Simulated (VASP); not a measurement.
# TiCuNi2 (I4/mmm) in VASP: a series of runs

TiCuNi2 is run at these levels: PBEsol; tasks: single point.

Everything below comes from runs of VASP 6.6.1. Logs are shortened: lines on timing, memory, paths and dates and some standing lists are left out, and cuts for length are marked.

### Step 1. The cell of the first run

Symmetry: I4/mmm, No. 139, tetragonal system. The conventional cell has a = 3.649 Å, b = 3.649 Å, c = 7.101 Å, α = 90.00°, β = 90.00°, γ = 90.00°. Within 3.4 Å of Cu (site symmetry 4/mmm) lie 8 Ni at 2.55 Å and 4 Ti at 2.58 Å. Ni (site symmetry -4m2) has 4 Cu at 2.55 Å and 4 Ti at 2.55 Å and 4 Ni at 2.58 Å within 3.4 Å. Ti (site symmetry 4/mmm) has 8 Ni at 2.55 Å and 4 Cu at 2.58 Å within 3.4 Å.

### Step 2. Single point, PBEsol, collinear spin, ferromagnetic start (11.82 Å³/atom)

Input file INCAR:

```
PREC = Accurate
ENCUT = 520
EDIFF = 1E-6
ISMEAR = -1
SIGMA = 0.05
LREAL = F
LASPH = T
NELM = 150
ALGO = Normal
ISIF = 2
LWAVE = F
LCHARG = T
ISPIN = 2
MAGMOM = 0.6 1 1 1
LORBIT = 11
LMAXMIX = 4
GGA = PS
LELF = T
LVHAR = T
NBANDS = 34
```

Input file KPOINTS:

```
Automatic mesh
0
Gamma
  10 10 10
```

Input file POSCAR:

```
TiCuNi2
1.0
   -1.8244527427      1.8244527427      3.5506791966
    1.8244527427     -1.8244527427      3.5506791966
    1.8244527427      1.8244527427     -3.5506791966
Cu Ni Ti
1 2 1
Direct
    0.5000000000      0.5000000000      0.0000000000
    0.2500000000      0.7500000000      0.5000000000
    0.7500000000      0.2500000000      0.5000000000
    0.0000000000      0.0000000000      0.0000000000
```

Potentials or basis: VASP PAW PBE potentials, release 64 (Cu, Ni, Ti_sv).

The run is started by

```console
> cat potpaw_PBE.64/Cu/POTCAR potpaw_PBE.64/Ni/POTCAR potpaw_PBE.64/Ti_sv/POTCAR > POTCAR
> mpirun -np 1 vasp_std > vasp.out
```

OUTCAR:

```text
PREC = Accurate
   ENCUT = 520
   EDIFF = 1E-6
   ISMEAR = -1
   LREAL = F
   LASPH = T
   NELM = 150
   ISIF = 2
   ISPIN = 2
   LORBIT = 11
   GGA = PS

 ion  position               nearest neighbor table
   1  0.500  0.500  0.000-   2 2.55   3 2.55   2 2.55   3 2.55   2 2.55   3 2.55   2 2.55   3 2.55
                             4 2.58   4 2.58   4 2.58   4 2.58
   2  0.250  0.750  0.500-   4 2.55   1 2.55   1 2.55   4 2.55   1 2.55   4 2.55   4 2.55   1 2.55
                             3 2.58   3 2.58   3 2.58   3 2.58
   3  0.750  0.250  0.500-   1 2.55   4 2.55   1 2.55   4 2.55   1 2.55   4 2.55   1 2.55   4 2.55
                             2 2.58   2 2.58   2 2.58   2 2.58
   4  0.000  0.000  0.000-   3 2.55   2 2.55   2 2.55   3 2.55   2 2.55   3 2.55   3 2.55   2 2.55
                             1 2.58   1 2.58   1 2.58   1 2.58

  LATTYP: Found a body centered tetragonal cell.
 ALAT       =     3.6489054854
 C/A-ratio  =     1.9461612315

  Lattice vectors:

 A1 = (  -1.8244527427,   1.8244527427,   3.5506791966)
 A2 = (   1.8244527427,  -1.8244527427,   3.5506791966)
 A3 = (   1.8244527427,   1.8244527427,  -3.5506791966)

Analysis of symmetry for initial positions (statically):
=====================================================================
 Subroutine PRICEL returns:
 Original cell was already a primitive cell.

 Routine SETGRP: Setting up the symmetry group for a
 body centered tetragonal supercell.

 Subroutine GETGRP returns: Found 16 space group operations
 (whereof 16 operations were pure point group operations)
 out of a pool of 16 trial point group operations.

The static configuration has the point symmetry D_4h.

Analysis of symmetry for dynamics (positions and initial velocities):
=====================================================================
 Subroutine PRICEL returns:
 Original cell was already a primitive cell.

 Routine SETGRP: Setting up the symmetry group for a
 body centered tetragonal supercell.

 Subroutine GETGRP returns: Found 16 space group operations
 (whereof 16 operations were pure point group operations)
 out of a pool of 16 trial point group operations.

The dynamic configuration has the point symmetry D_4h.

Analysis of structural, dynamic, and magnetic symmetry:
=====================================================================
 Subroutine PRICEL returns:
 Original cell was already a primitive cell.

 Routine SETGRP: Setting up the symmetry group for a
 body centered tetragonal supercell.

 Subroutine GETGRP returns: Found 16 space group operations
 (whereof 16 operations were pure point group operations)
 out of a pool of 16 trial point group operations.

The overall configuration has the point symmetry D_4h.

 Subroutine INISYM returns: Found 16 space group operations
 (whereof 16 operations are pure point group operations),
 and found     1 'primitive' translations

----------------------------------------------------------------------------------------

                                     Primitive cell

  volume of cell :      47.2756

  direct lattice vectors                    reciprocal lattice vectors
    -1.824452743  1.824452743  3.550679197     0.000000000  0.274054783  0.140818129
     1.824452743 -1.824452743  3.550679197     0.274054783  0.000000000  0.140818129
     1.824452743  1.824452743 -3.550679197     0.274054783  0.274054783  0.000000000

  length of vectors
     4.389143240  4.389143240  4.389143240     0.308116487  0.308116487  0.387571991

  position of ions in fractional coordinates (direct lattice)
     0.500000000  0.500000000  0.000000000
     0.250000000  0.750000000  0.500000000
     0.750000000  0.250000000  0.500000000
     0.000000000  0.000000000  0.000000000

  ion indices of the primitive-cell ions
   primitive index   ion index
                 1           1
                 2           2
                 3           3
                 4           4

----------------------------------------------------------------------------------------

 KPOINTS: Automatic mesh

Automatic generation of k-mesh.
[... 23 lines left out ...]
  0.000000  0.000000  0.000000      1.000000
  0.100000  0.000000 -0.000000      8.000000
  0.200000  0.000000 -0.000000      8.000000
  0.300000  0.000000  0.000000      8.000000
  0.400000  0.000000  0.000000      8.000000
  0.500000  0.000000  0.000000      4.000000
[... 16 lines left out ...]
  0.300000  0.300000  0.000000      8.000000
  0.400000  0.300000 -0.000000     16.000000
 [... further k-points ...]
   k-points           NKPTS =    102   k-points in BZ     NKDIM =    102   number of bands    NBANDS=     34
   number of dos      NEDOS =    301   number of ions     NIONS =      4
   total plane-waves  NPLWV =  46656
   dimension x,y,z NGX =    36 NGY =   36 NGZ =   36
   dimension x,y,z NGXF=    72 NGYF=   72 NGZF=   72
   ions per type =               1   2   1
   NGX,Y,Z   is equivalent  to a cutoff of  13.64, 13.64, 13.64 a.u.
   NGXF,Y,Z  is equivalent  to a cutoff of  27.27, 27.27, 27.27 a.u.
 SYSTEM =  unknown system
   PREC   = accura    normal or accurate (medium, high low for compatibility)
   ISTART =      0    job   : 0-new  1-cont  2-samecut
   ICHARG =      2    charge: 1-file 2-atom 10-const
   ISPIN  =      2    spin polarized calculation?
   LNONCOLLINEAR =      F non collinear calculations
   LSORBIT =      F    spin-orbit coupling
   LASPH  =      T    aspherical Exc in radial PAW
   ENCUT  =  520.0 eV  38.22 Ry    6.18 a.u.   8.16  8.16  8.16*2*pi/ulx,y,z
   NELM   =    150;   NELMIN=  2; NELMDL= -5     # of ELM steps
   EDIFF  = 0.1E-05   stopping-criterion for ELM
   LREAL  =      F    real-space projection
   EDIFFG = 0.1E-04   stopping-criterion for IOM
   NSW    =      0    number of steps for IOM
   IBRION =     -1    ionic relax: 0-MD 1-quasi-New 2-CG
   NFREE  =      0    steps in history (QN), initial steepest desc. (CG)
   ISIF   =      2    stress and relaxation
   ISYM   =      2    0-nonsym 1-usesym 2-fastsym
   POTIM  = 0.5000    time-step for ionic-motion
   TEBEG  =    0.0;   TEEND  =   0.0 temperature during run
   PSTRESS=    0.0 pullay stress
   NELECT =      43.0000    total number of electrons
   NUPDOWN=      -1.0000    fix difference up-down
   EMIN   =  10.00;   EMAX   =-10.00  energy-range for DOS
   EFERMI =   0.00;   METHOD = LEGACY
   ISMEAR =    -1;   SIGMA  =   0.05  broadening in eV -4-tet -1-fermi 0-gaus
   EFERMI_NEDOS =   21; number of points for ismear=-14 and -15
   IALGO  =     38    algorithm
   IMIX   =      4    mixing-type and parameters
     AMIX     =   0.40;   BMIX     =  1.00
     AMIX_MAG =   1.60;   BMIX_MAG =  1.00
  volume/ion in A,a.u.               =      11.82        79.76
  Fermi-wavevector in a.u.,A,eV,Ry     =   1.586179  2.997443 34.231750  2.515963
  Thomas-Fermi vector in A             =   2.685530
   LORBIT       =     11    0 simple, 1 ext, 2 COOP (PROOUT), +10 PAW based schemes
   GGA     = PS    functional components
   LHFCALC =     F    Hartree Fock is set to
   AEXX    =    0.0000 exact exchange contribution
   IVDW    =     0    specifies the selected vdW correction
   LEPSILON=     F    determine dielectric tensor
   LRPA    =     F    only Hartree local field effects (RPA)
 spin polarized calculation
  energy-cutoff  :      520.00
  volume of cell :       47.28
 maximum number of plane-waves:      1293
 NGX is ok and might be reduce to    36
   NGX = 17   NGY = 17   NGZ = 17

 number of electron      42.9999992 magnetization       0.0003270

 number of electron      42.9999992 magnetization      -0.0000837

 Free energy of the ion-electron system (eV)
  ---------------------------------------------------
  ext. energy  EPLUGINS =         0.00000000
  ---------------------------------------------------
  free energy    TOTEN  =       -26.39604034 eV

  energy without entropy =      -26.38202458  energy(sigma->0) =      -26.38903246

 E-fermi :   9.3437     XC(G=0): -13.1441

 val. band max:        9.3338621072   @ k =  -0.2000  -0.4000   0.1000
 cond. band min:       9.3650749593   @ k =  -0.4000   0.5000   0.3000
 fundamental gap:      0.0312128521
 Fermi energy:         9.3436853679

 spin component 1

 k-point     1 :       0.0000    0.0000    0.0000
  band No.  band energies     occupation
      1     -47.4333      1.00000
      2     -23.8016      1.00000
      3     -23.8016      1.00000
      4     -23.7561      1.00000
      5       0.6994      1.00000
      6       4.6829      1.00000
[... 853 lines left out ...]
     32      20.3662      0.00000
     33      24.0128      0.00000

 [... further k-points ...]

 spin component 2

 k-point     1 :       0.0000    0.0000    0.0000
  band No.  band energies     occupation
      1     -47.4334      1.00000
      2     -23.8017      1.00000
      3     -23.8017      1.00000
      4     -23.7561      1.00000
      5       0.6995      1.00000
      6       4.6829      1.00000
[... 853 lines left out ...]
     32      20.3662      0.00000
     33      24.0128      0.00000

 [... further k-points ...]

 [bands above 33 left out]

------------------------ aborting loop because EDIFF is reached ----------------------------------------

  FORCE on cell =-STRESS in cart. coord.  units (eV):
  Direction    XX          YY          ZZ          XY          YZ          ZX
  --------------------------------------------------------------------------------------
  -------------------------------------------------------------------------------------
  Total       -0.8431127     -0.8431127     -1.0732446      0.0000000     -0.0000000      0.0000000
  in kB      -28.5732446    -28.5732446    -36.3724577      0.0000000     -0.0000000      0.0000000
  external PRESSURE =     -31.1729823 kB  Pullay stress =       0.0000000 kB

 VOLUME and BASIS-vectors are now :
 -----------------------------------------------------------------------------
  energy-cutoff  :      520.00
  volume of cell :       47.28
      direct lattice vectors                 reciprocal lattice vectors
    -1.824452743  1.824452743  3.550679197     0.000000000  0.274054783  0.140818129
     1.824452743 -1.824452743  3.550679197     0.274054783  0.000000000  0.140818129
     1.824452743  1.824452743 -3.550679197     0.274054783  0.274054783  0.000000000

 POSITION                                       TOTAL-FORCE (eV/Angst)
 -----------------------------------------------------------------------------------
      0.00000      0.00000      3.55068         0.000000     -0.000000      0.000000
      1.82445      0.00000      1.77534        -0.000000     -0.000000     -0.000000
      0.00000      1.82445      1.77534        -0.000000      0.000000     -0.000000
      0.00000      0.00000      0.00000         0.000000     -0.000000      0.000000
 -----------------------------------------------------------------------------------
    total drift:                               -0.000000      0.000000      0.000000

  FREE ENERGIE OF THE ION-ELECTRON SYSTEM (eV)
  ---------------------------------------------------
  free  energy   TOTEN  =       -26.3960403358 eV

  energy  without entropy=      -26.3820245799  energy(sigma->0) =      -26.38903246

 total charge

# of ion       s       p       d       tot
------------------------------------------
    1        0.528   0.474   9.113  10.116
    2        0.521   0.504   8.353   9.378
    3        0.521   0.504   8.353   9.378
    4        2.246   6.183   1.891  10.320
--------------------------------------------------
tot          3.817   7.665  27.710  39.192

 magnetization (x)

# of ion       s       p       d       tot
------------------------------------------
    1       -0.000  -0.000  -0.000  -0.000
    2       -0.000  -0.000   0.000   0.000
    3       -0.000  -0.000   0.000   0.000
    4        0.000  -0.000  -0.000  -0.000
--------------------------------------------------
tot          0.000  -0.000   0.000   0.000
```

It took 17 min on 1 thread of AMD EPYC 7R13, shared host; peak memory 0.4 GiB.

What came out:

```yaml
Free_energy: -26.3960 eV
Pressure: -3.1 GPa
Net_moment: 0.00 μB per cell
Valence_electrons_inside_the_program's_atomic_spheres: Cu 10.12; Ni 9.38; Ti 10.32
```

Stress tensor (GPa, compression positive):
```
-2.86  0.00  0.00
 0.00 -2.86  0.00
 0.00  0.00 -3.64
```

Caveat: the cell stands under tension; the moments typed at the start vanished in this run; the PAW data sets were made with another functional, which shifts forces and pressure a little.

### Step 3. Single point, PBEsol, collinear spin, ferromagnetic start

This run uses another cell than the first one, of 12.06 Å³/atom.

Input file INCAR:

```
PREC     = Accurate       # precision mode
ENCUT    = 520            # plane-wave cutoff, eV
EDIFF    = 1E-6           # SCF threshold, eV
ISMEAR   = -1             # smearing method
SIGMA    = 0.05           # smearing width, eV
LREAL    = False          # projectors in reciprocal space
LASPH    = True           # aspherical terms in the spheres
NELM     = 150            # most SCF steps
ALGO     = Normal         # electronic algorithm
ISIF     = 2              # what is computed and relaxed
LWAVE    = False          # write WAVECAR
LCHARG   = False          # write CHGCAR
ISPIN    = 2              # spin polarisation
MAGMOM   = 0.6 1 1 1      # initial moments
LORBIT   = 11             # projections on sites
LMAXMIX  = 4              # l up to which the mixer works
GGA      = PS             # functional
NBANDS   = 34             # bands
```

KPOINTS is that of step 2.

Input file POSCAR:

```
TiCuNi2
1.0
   -1.8367805000      1.8367805000      3.5746710000
    1.8367805000     -1.8367805000      3.5746710000
    1.8367805000      1.8367805000     -3.5746710000
Cu Ni Ti
1 2 1
Direct
    0.5000000000      0.5000000000      0.0000000000
    0.2500000000      0.7500000000      0.5000000000
    0.7500000000      0.2500000000      0.5000000000
    0.0000000000      0.0000000000      0.0000000000
```

Potentials or basis: VASP PAW PBE potentials, release 64 (Cu, Ni, Ti_sv).

The run is started by

```console
> cat potpaw_PBE.64/Cu/POTCAR potpaw_PBE.64/Ni/POTCAR potpaw_PBE.64/Ti_sv/POTCAR > POTCAR
> mpirun -np 1 vasp_std > vasp.out
```

OUTCAR:

```text
PREC = Accurate
   ENCUT = 520
   EDIFF = 1E-6
   ISMEAR = -1
   LREAL = False
   LASPH = True
   NELM = 150
   ISIF = 2
   ISPIN = 2
   LORBIT = 11
   GGA = PS

 ion  position               nearest neighbor table
   1  0.500  0.500  0.000-   2 2.56   3 2.56   2 2.56   3 2.56   2 2.56   3 2.56   2 2.56   3 2.56
                             4 2.60   4 2.60   4 2.60   4 2.60
   2  0.250  0.750  0.500-   1 2.56   4 2.56   1 2.56   4 2.56   4 2.56   1 2.56   4 2.56   1 2.56
                             3 2.60   3 2.60   3 2.60   3 2.60
   3  0.750  0.250  0.500-   1 2.56   4 2.56   1 2.56   4 2.56   1 2.56   4 2.56   1 2.56   4 2.56
                             2 2.60   2 2.60   2 2.60   2 2.60
[... 1969 lines left out ...]
     1.836780500  1.836780500 -3.574671000     0.272215433  0.272215433  0.000000000

 POSITION                                       TOTAL-FORCE (eV/Angst)
 -----------------------------------------------------------------------------------
      0.00000      0.00000      3.57467        -0.000000     -0.000000     -0.000000
      1.83678     -0.00000      1.78734        -0.000000     -0.000000      0.000000
     -0.00000      1.83678      1.78734         0.000000      0.000000     -0.000000
      0.00000      0.00000      0.00000        -0.000000     -0.000000     -0.000000
 -----------------------------------------------------------------------------------
    total drift:                               -0.000000      0.000000      0.000000

  FREE ENERGIE OF THE ION-ELECTRON SYSTEM (eV)
  ---------------------------------------------------
  free  energy   TOTEN  =       -26.3675344116 eV

  energy  without entropy=      -26.3531138258  energy(sigma->0) =      -26.36032412

 total charge

# of ion       s       p       d       tot
------------------------------------------
    1        0.520   0.459   9.111  10.089
    2        0.513   0.487   8.345   9.344
    3        0.513   0.487   8.345   9.344
    4        2.242   6.175   1.872  10.289
--------------------------------------------------
tot          3.788   7.607  27.672  39.067

 magnetization (x)

# of ion       s       p       d       tot
------------------------------------------
    1        0.000  -0.000  -0.000  -0.000
    2        0.000  -0.000   0.000   0.000
    3        0.000  -0.000   0.000   0.000
    4       -0.000  -0.000  -0.000  -0.000
--------------------------------------------------
tot          0.000  -0.000   0.000   0.000
```

OSZICAR:

```text
N       E                     dE             d eps       ncg     rms          rms(c)
DAV:   1     0.357323929198E+03    0.35732E+03   -0.18809E+04 14176   0.185E+03
DAV:   2     0.206504977626E+01   -0.35526E+03   -0.33806E+03 13890   0.392E+02
DAV:   3    -0.295723900260E+02   -0.31637E+02   -0.29968E+02 15954   0.134E+02
DAV:   4    -0.310453796615E+02   -0.14730E+01   -0.14530E+01 20498   0.258E+01
DAV:   5    -0.310869565578E+02   -0.41577E-01   -0.41558E-01 16836   0.423E+00    0.228E+01
DAV:   6    -0.298876464339E+02    0.11993E+01   -0.38998E+01 16934   0.137E+02    0.145E+01
DAV:   7    -0.280693331352E+02    0.18183E+01   -0.22535E+01 17910   0.587E+01    0.167E+01
DAV:   8    -0.267285934773E+02    0.13407E+01   -0.98896E+00 20548   0.508E+01    0.623E+00
DAV:   9    -0.263876390402E+02    0.34095E+00   -0.15655E+00 20324   0.378E+01    0.151E+00
DAV:  10    -0.263911086055E+02   -0.34696E-02   -0.21399E-01 23122   0.783E+00    0.181E+00
DAV:  11    -0.263693849120E+02    0.21724E-01   -0.57376E-02 20912   0.521E+00    0.558E-01
DAV:  12    -0.263680683953E+02    0.13165E-02   -0.51908E-03 20990   0.956E-01    0.245E-01
DAV:  13    -0.263676090528E+02    0.45934E-03   -0.10175E-03 21620   0.685E-01    0.939E-02
DAV:  14    -0.263675319603E+02    0.77093E-04   -0.35187E-04 21348   0.177E-01    0.179E-02
DAV:  15    -0.263675349518E+02   -0.29915E-05   -0.23854E-05 17324   0.508E-02    0.905E-03
DAV:  16    -0.263675344116E+02    0.54019E-06   -0.20851E-06 12300   0.183E-02
   1 F= -.26367534E+02 E0= -.26360324E+02  d E =-.144206E-01  mag=     0.0002
```

Wall time 17 min (1 thread of AMD EPYC 7R13, shared host); peak memory 0.4 GiB.

What came out:

- Free energy: -26.3675 eV
- Pressure: -6.6 GPa
- Net moment: 0.00 μB per cell
- Valence electrons inside the program's atomic spheres: Cu 10.09; Ni 9.34; Ti 10.29

Stress tensor (GPa, compression positive):
```
-6.34  0.00  0.00
 0.00 -6.34  0.00
 0.00  0.00 -7.14
```

Caveat: the cell stands under tension; the moments typed at the start vanished in this run; the PAW data sets were made with another functional, which shifts forces and pressure a little.
